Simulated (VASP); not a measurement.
# As2O5 (P4_12_12) in VASP: electric field gradients with r2SCAN

Aim: the electric field gradients of As2O5 with r2SCAN.

Program: VASP 6.6.1. These are calculated values, not measurements. Logs are shortened: lines on timing, memory, paths and dates and some standing lists are left out, and cuts for length are marked.

## Step 1: The cell of the first run

It takes space group P4_12_12 (No. 92, tetragonal). Conventional cell: a = 8.619 Å, b = 8.619 Å, c = 4.634 Å, α = 90.00°, β = 90.00°, γ = 90.00°. As (site symmetry 2) has 6 O at 1.80 to 1.85 Å within 2.4 Å. Within 2.2 Å of As (site symmetry 2) lie 4 O at 1.68 to 1.71 Å. O (site symmetry 1) has 2 As at 1.71 to 1.83 Å within 2.3 Å. Within 2.2 Å of O (site symmetry 1) lie 2 As at 1.68 to 1.85 Å. Within 2.4 Å of O (site symmetry 2) lie 2 As at 1.80 Å.

## Step 2: Electric field gradients, r2SCAN

Input file POSCAR:

```
As2O5
1.0
    8.6185518300      0.0000000000      0.0000000000
    0.0000000000      8.6185518300      0.0000000000
    0.0000000000      0.0000000000      4.6338666500
As O
8 20
Direct
    0.5978943200      0.5978943200      0.5000000000
    0.2158660100      0.2158660100      0.5000000000
    0.7841339900      0.7841339900      0.0000000000
    0.2841339900      0.7158660100      0.7500000000
    0.0978943200      0.9021056800      0.2500000000
    0.4021056800      0.4021056800      0.0000000000
    0.7158660100      0.2841339900      0.2500000000
    0.9021056800      0.0978943200      0.7500000000
    0.9764297000      0.7553225300      0.0739012300
    0.0235703000      0.2446774700      0.5739012300
    0.2356439500      0.3450543000      0.2296400900
    0.5559571600      0.4440428400      0.7500000000
    0.9440428400      0.9440428400      0.5000000000
    0.6549457000      0.7643560500      0.2703599100
    0.4440428400      0.5559571600      0.2500000000
    0.7446774700      0.4764297000      0.3239012300
    0.8450543000      0.2643560500      0.9796400900
    0.1549457000      0.7356439500      0.4796400900
    0.4764297000      0.7446774700      0.6760987700
    0.0559571600      0.0559571600      0.0000000000
    0.3450543000      0.2356439500      0.7703599100
    0.2643560500      0.8450543000      0.0203599100
    0.2446774700      0.0235703000      0.4260987700
    0.7643560500      0.6549457000      0.7296400900
    0.7356439500      0.1549457000      0.5203599100
    0.2553225300      0.5235703000      0.8239012300
    0.5235703000      0.2553225300      0.1760987700
    0.7553225300      0.9764297000      0.9260987700
```

Input file INCAR.step1:

```
SYSTEM = As2O5
PREC     = Accurate       ! precision mode
ENCUT    = 520            ! plane-wave cutoff, eV
ISMEAR   = -1             ! smearing method
SIGMA    = 0.02           ! smearing width, eV
LREAL    = Auto         
LASPH    = .True.         ! aspherical terms in the spheres
NELM     = 100            ! most SCF steps
NBANDS   = 100            ! bands
GGA      = PE             ! functional
ALGO     = Normal         ! electronic algorithm
EDIFF    = 1E-4           ! SCF threshold, eV
LWAVE    = .True.         ! write WAVECAR
LCHARG   = .False.        ! write CHGCAR
LUSENCCL = .False.
```

Input file INCAR.step2:

```
SYSTEM = As2O5
PREC     = Accurate       ! precision mode
ENCUT    = 520            ! plane-wave cutoff, eV
EDIFF    = 1E-8           ! SCF threshold, eV
ISMEAR   = -1             ! smearing method
SIGMA    = 0.02           ! smearing width, eV
LREAL    = Auto         
LASPH    = .True.         ! aspherical terms in the spheres
NELM     = 100            ! most SCF steps
ALGO     = Normal         ! electronic algorithm
ISIF     = 2              ! what is computed and relaxed
LWAVE    = .False.        ! write WAVECAR
LCHARG   = .False.        ! write CHGCAR
METAGGA  = R2SCAN         ! meta-GGA
LMIXTAU  = .True.       
LEFG     = .True.       
NBANDS   = 100            ! bands
ISTART   = 1            
LUSENCCL = .False.
```

Input file KPOINTS:

```
Automatic mesh
0
Gamma
  3 3 5
  0 0 0
```

Potentials or basis: VASP PAW PBE potentials, release 64 (As, O).

Launch:

```console
$ cat potpaw_PBE.64/As/POTCAR potpaw_PBE.64/O/POTCAR > POTCAR
$ cp INCAR.step1 INCAR
$ mpirun -np 1 vasp_std > vasp.out
$ cp INCAR.step2 INCAR
$ mpirun -np 1 vasp_std > vasp.out
```

OUTCAR:

```text
SYSTEM = As2O5
   PREC = Accurate
   ENCUT = 520
   EDIFF = 1E-8
   ISMEAR = -1
   LREAL = Auto
   LASPH = .True.
   NELM = 100
   ISIF = 2
   METAGGA = R2SCAN
   ISTART = 1

 ion  position               nearest neighbor table
   1  0.598  0.598  0.500-  12 1.80  15 1.80  16 1.83  19 1.83  14 1.85  24 1.85
   2  0.216  0.216  0.500-  11 1.68  21 1.68  10 1.71  23 1.71
   3  0.784  0.784  0.000-  14 1.68  24 1.68   9 1.71  28 1.71
   4  0.284  0.716  0.750-  18 1.68  22 1.68  19 1.71  26 1.71
   5  0.098  0.902  0.250-  13 1.80  20 1.80   9 1.83  23 1.83  22 1.85  18 1.85
   6  0.402  0.402  0.000-  12 1.80  15 1.80  26 1.83  27 1.83  11 1.85  21 1.85
   7  0.716  0.284  0.250-  17 1.68  25 1.68  16 1.71  27 1.71
   8  0.902  0.098  0.750-  13 1.80  20 1.80  10 1.83  28 1.83  25 1.85  17 1.85
   9  0.976  0.755  0.074-   3 1.71   5 1.83
  10  0.024  0.245  0.574-   2 1.71   8 1.83
  11  0.236  0.345  0.230-   2 1.68   6 1.85
  12  0.556  0.444  0.750-   1 1.80   6 1.80
  13  0.944  0.944  0.500-   5 1.80   8 1.80
  14  0.655  0.764  0.270-   3 1.68   1 1.85
[... 12 lines left out ...]
  27  0.524  0.255  0.176-   7 1.71   6 1.83
  28  0.755  0.976  0.926-   3 1.71   8 1.83

  LATTYP: Found a simple tetragonal cell.
 ALAT       =     8.6185518300
 C/A-ratio  =     0.5376618649

  Lattice vectors:

 A1 = (   8.6185518300,   0.0000000000,   0.0000000000)
 A2 = (   0.0000000000,   8.6185518300,   0.0000000000)
 A3 = (   0.0000000000,   0.0000000000,   4.6338666500)

Analysis of symmetry for initial positions (statically):
=====================================================================
 Subroutine PRICEL returns:
 Original cell was already a primitive cell.

 Routine SETGRP: Setting up the symmetry group for a
 simple tetragonal supercell.

 Subroutine GETGRP returns: Found  8 space group operations
 (whereof  2 operations were pure point group operations)
 out of a pool of 16 trial point group operations.

The static configuration has the point symmetry C_2 .
 The point group associated with its full space group is D_4 .

Analysis of symmetry for dynamics (positions and initial velocities):
=====================================================================
 Subroutine PRICEL returns:
 Original cell was already a primitive cell.

 Routine SETGRP: Setting up the symmetry group for a
 simple tetragonal supercell.

 Subroutine GETGRP returns: Found  8 space group operations
 (whereof  2 operations were pure point group operations)
 out of a pool of 16 trial point group operations.

The dynamic configuration has the point symmetry C_2 .
 The point group associated with its full space group is D_4 .

 Subroutine INISYM returns: Found  8 space group operations
 (whereof  2 operations are pure point group operations),
 and found     1 'primitive' translations

----------------------------------------------------------------------------------------

                                     Primitive cell

  volume of cell :     344.2010

  direct lattice vectors                    reciprocal lattice vectors
     8.618551830  0.000000000  0.000000000     0.116028774  0.000000000  0.000000000
     0.000000000  8.618551830  0.000000000     0.000000000  0.116028774  0.000000000
     0.000000000  0.000000000  4.633866650     0.000000000  0.000000000  0.215802498

  length of vectors
     8.618551830  8.618551830  4.633866650     0.116028774  0.116028774  0.215802498

  position of ions in fractional coordinates (direct lattice)
     0.597894320  0.597894320  0.500000000
     0.215866010  0.215866010  0.500000000
     0.784133990  0.784133990  0.000000000
     0.284133990  0.715866010  0.750000000
     0.097894320  0.902105680  0.250000000
     0.402105680  0.402105680  0.000000000
[... 20 lines left out ...]
     0.523570300  0.255322530  0.176098770
     0.755322530  0.976429700  0.926098770

  ion indices of the primitive-cell ions
   primitive index   ion index
                 1           1
[... 86 lines left out ...]
   NSW    =      0    number of steps for IOM
   IBRION =     -1    ionic relax: 0-MD 1-quasi-New 2-CG
   NFREE  =      0    steps in history (QN), initial steepest desc. (CG)
   ISIF   =      2    stress and relaxation
   ISYM   =      2    0-nonsym 1-usesym 2-fastsym
   POTIM  = 0.5000    time-step for ionic-motion
   TEBEG  =    0.0;   TEEND  =   0.0 temperature during run
   PSTRESS=    0.0 pullay stress
   NELECT =     160.0000    total number of electrons
   NUPDOWN=      -1.0000    fix difference up-down
   EMIN   =  10.00;   EMAX   =-10.00  energy-range for DOS
   EFERMI =   0.00;   METHOD = LEGACY
   ISMEAR =    -1;   SIGMA  =   0.02  broadening in eV -4-tet -1-fermi 0-gaus
   EFERMI_NEDOS =   21; number of points for ismear=-14 and -15
   IALGO  =     38    algorithm
   IMIX   =      4    mixing-type and parameters
     AMIX     =   0.40;   BMIX     =  1.00
     AMIX_MAG =   1.60;   BMIX_MAG =  1.00
  volume/ion in A,a.u.               =      12.29        82.96
  Fermi-wavevector in a.u.,A,eV,Ry     =   1.268170  2.396494 21.881637  1.608255
  Thomas-Fermi vector in A             =   2.401279
   LORBIT       =      0    0 simple, 1 ext, 2 COOP (PROOUT), +10 PAW based schemes
   METAGGA = R2SCAN    functional components
   LHFCALC =     F    Hartree Fock is set to
   AEXX    =    0.0000 exact exchange contribution
   IVDW    =     0    specifies the selected vdW correction
   LEPSILON=     F    determine dielectric tensor
   LRPA    =     F    only Hartree local field effects (RPA)
 non-spin polarized calculation
  energy-cutoff  :      520.00
  volume of cell :      344.20
 maximum number of plane-waves:      9293
   NGX = 33   NGY = 33   NGZ = 17

 number of electron     159.9999919 magnetization

 Free energy of the ion-electron system (eV)
  ---------------------------------------------------
  ext. energy  EPLUGINS =         0.00000000
  ---------------------------------------------------
  free energy    TOTEN  =      -271.08949784 eV

  energy without entropy =     -271.08949784  energy(sigma->0) =     -271.08949784

 E-fermi :   1.6204     XC(G=0): -10.2244

 val. band max:        1.1881084691   @ k =   0.0000   0.0000   0.0000
 cond. band min:       3.5357932521   @ k =   0.0000   0.0000   0.0000
 fundamental gap:      2.3476847830
 Fermi energy:         1.6203573186

 k-point     1 :       0.0000    0.0000    0.0000
  band No.  band energies     occupation
      1     -21.2510      2.00000
      2     -20.4101      2.00000
      3     -20.4101      2.00000
      4     -20.3724      2.00000
      5     -19.7136      2.00000
      6     -19.0602      2.00000
[... 844 lines left out ...]
     91       9.4190      0.00000
     92       9.4799      0.00000
 [bands above 92 left out]

------------------------ aborting loop because EDIFF is reached ----------------------------------------

  FORCE on cell =-STRESS in cart. coord.  units (eV):
  Direction    XX          YY          ZZ          XY          YZ          ZX
  --------------------------------------------------------------------------------------
  -------------------------------------------------------------------------------------
  Total        0.6872647      0.6872647      0.7395761     -0.0000000      0.0000000     -0.0000000
  in kB        3.1990608      3.1990608      3.4425585     -0.0000000      0.0000000     -0.0000000
  external PRESSURE =       3.2802267 kB  Pullay stress =       0.0000000 kB

 VOLUME and BASIS-vectors are now :
 -----------------------------------------------------------------------------
  energy-cutoff  :      520.00
  volume of cell :      344.20
      direct lattice vectors                 reciprocal lattice vectors
     8.618551830  0.000000000  0.000000000     0.116028774  0.000000000  0.000000000
     0.000000000  8.618551830  0.000000000     0.000000000  0.116028774  0.000000000
     0.000000000  0.000000000  4.633866650     0.000000000  0.000000000  0.215802498

 POSITION                                       TOTAL-FORCE (eV/Angst)
 -----------------------------------------------------------------------------------
      5.15298      5.15298      2.31693         0.012754      0.012754      0.000000
      1.86045      1.86045      2.31693        -0.018338     -0.018338      0.000000
      6.75810      6.75810      0.00000         0.018338      0.018338      0.000000
      2.44882      6.16973      3.47540         0.018338     -0.018338      0.000000
      0.84371      7.77484      1.15847         0.012754     -0.012754     -0.000000
      3.46557      3.46557      0.00000        -0.012754     -0.012754      0.000000
[... 20 lines left out ...]
      4.51242      2.20051      0.81602        -0.020719     -0.014519     -0.017264
      6.50979      8.41541      4.29142        -0.014519      0.020719     -0.017264
 -----------------------------------------------------------------------------------
    total drift:                                0.000001     -0.000001     -0.000000

  FREE ENERGIE OF THE ION-ELECTRON SYSTEM (eV)
  ---------------------------------------------------
  free  energy   TOTEN  =      -271.0894978390 eV

  energy  without entropy=     -271.0894978390  energy(sigma->0) =     -271.08949784

 Electric field gradients (V/A^2)
---------------------------------------------------------------------
 ion       V_xx      V_yy      V_zz      V_xy      V_xz      V_yz
---------------------------------------------------------------------
   1       7.166     7.166   -14.331    -9.279    -0.081     0.081
   2       2.578     2.578    -5.157   -35.056   -13.971    13.971
   3       2.578     2.578    -5.157   -35.056    13.971   -13.971
   4       2.578     2.578    -5.157    35.056   -13.971   -13.971
   5       7.166     7.166   -14.331     9.279     0.081     0.081
   6       7.166     7.166   -14.331    -9.279     0.081    -0.081
[... 20 lines left out ...]
  27     122.644   -32.352   -90.292   -22.486    65.771   -51.781
  28     -32.352   122.644   -90.292    22.486   -51.781   -65.771
---------------------------------------------------------------------

 Electric field gradients after diagonalization (V/A^2)
 (convention: |V_zz| > |V_xx| > |V_yy|)
----------------------------------------------------------------------
 ion       V_xx      V_yy      V_zz     asymmetry (V_yy - V_xx)/ V_zz
----------------------------------------------------------------------
   1     -14.332    -2.114    16.445       0.743
   2     -32.477   -12.884    45.362       0.432
   3     -32.477   -12.884    45.362       0.432
   4     -32.477   -12.884    45.362       0.432
   5     -14.332    -2.114    16.445       0.743
   6     -14.332    -2.114    16.445       0.743
[... 20 lines left out ...]
  27    -129.583   -19.109   148.692       0.743
  28    -129.583   -19.109   148.692       0.743
----------------------------------------------------------------------

           NMR quadrupolar parameters

 Cq : quadrupolar parameter    Cq=e*Q*V_zz/h
 eta: asymmetry parameters     (V_yy - V_xx)/ V_zz
 Q  : nuclear electric quadrupole moment in mb (millibarn)
----------------------------------------------------------------------
 ion       Cq(MHz)       eta       Q (mb)
----------------------------------------------------------------------
   1       0.040       0.743       1.000
   2       0.110       0.432       1.000
   3       0.110       0.432       1.000
   4       0.110       0.432       1.000
   5       0.040       0.743       1.000
   6       0.040       0.743       1.000
[... 20 lines left out ...]
  27       0.360       0.743       1.000
  28       0.360       0.743       1.000
----------------------------------------------------------------------
```

Run time: 7.1 min. Hardware: 1 × NVIDIA H100 80GB with 1 thread of Intel Xeon Platinum 8481C at 2.70GHz (Sapphire Rapids), shared host; peak memory 1.4 GiB.

What came out:

```
Free energy                             : -271.0895 eV
Pressure                                : 0.3 GPa
Largest force                           : 0.031 eV/Å
Band gap on the k mesh                  : 2.35 eV
Largest electric field gradient by atom : As +16.4, +45.4 (each value once); O +148.7, +161.9, +161.6 (each value once) V/Å²
```

Forces on the atoms (eV/Å):
```
As   0.013  0.013  0.000
As  -0.018 -0.018  0.000
As   0.018  0.018  0.000
As   0.018 -0.018  0.000
As   0.013 -0.013  0.000
As  -0.013 -0.013  0.000
As  -0.018  0.018  0.000
As  -0.013  0.013  0.000
O    0.021 -0.015  0.017
O   -0.021  0.015  0.017
O   -0.005  0.023 -0.007
O    0.008 -0.008  0.000
O   -0.008 -0.008  0.000
O   -0.023  0.005  0.007
O   -0.008  0.008  0.000
O    0.015  0.021  0.017
O    0.023  0.005 -0.007
O   -0.023 -0.005 -0.007
O    0.021  0.015 -0.017
O    0.008  0.008  0.000
O    0.023 -0.005  0.007
O    0.005  0.023  0.007
O    0.015 -0.021 -0.017
O    0.005 -0.023 -0.007
O   -0.005 -0.023  0.007
O   -0.015 -0.021  0.017
O   -0.021 -0.015 -0.017
O   -0.015  0.021 -0.017
```

Electric field gradients, principal values (V/Å²):
| atom | least | middle | greatest (by size) |
| --- | --- | --- | --- |
| 1 As | -2.114 | -14.332 | 16.445 |
| 2 As | -12.884 | -32.477 | 45.362 |
| 3 As | -12.884 | -32.477 | 45.362 |
| 4 As | -12.884 | -32.477 | 45.362 |
| 5 As | -2.114 | -14.332 | 16.445 |
| 6 As | -2.114 | -14.332 | 16.445 |
| 7 As | -12.884 | -32.477 | 45.362 |
| 8 As | -2.114 | -14.332 | 16.445 |
| 9 O | -19.109 | -129.583 | 148.692 |
| 10 O | -19.109 | -129.583 | 148.692 |
| 11 O | -33.242 | -128.648 | 161.890 |
| 12 O | -31.642 | -129.942 | 161.584 |
| 13 O | -31.642 | -129.942 | 161.584 |
| 14 O | -33.242 | -128.648 | 161.890 |
| 15 O | -31.642 | -129.942 | 161.584 |
| 16 O | -19.109 | -129.583 | 148.692 |
| 17 O | -33.242 | -128.648 | 161.890 |
| 18 O | -33.242 | -128.648 | 161.890 |
| 19 O | -19.109 | -129.583 | 148.692 |
| 20 O | -31.642 | -129.942 | 161.584 |
| 21 O | -33.242 | -128.648 | 161.890 |
| 22 O | -33.242 | -128.648 | 161.890 |
| 23 O | -19.109 | -129.583 | 148.692 |
| 24 O | -33.242 | -128.648 | 161.890 |
| 25 O | -33.242 | -128.648 | 161.890 |
| 26 O | -19.109 | -129.583 | 148.692 |
| 27 O | -19.109 | -129.583 | 148.692 |
| 28 O | -19.109 | -129.583 | 148.692 |

Caveat: without QUAD_EFG the Cq values of the log hold for a quadrupole moment of 1 mb, not for the nuclei; the PAW data sets were made with another functional, which shifts forces and pressure a little.
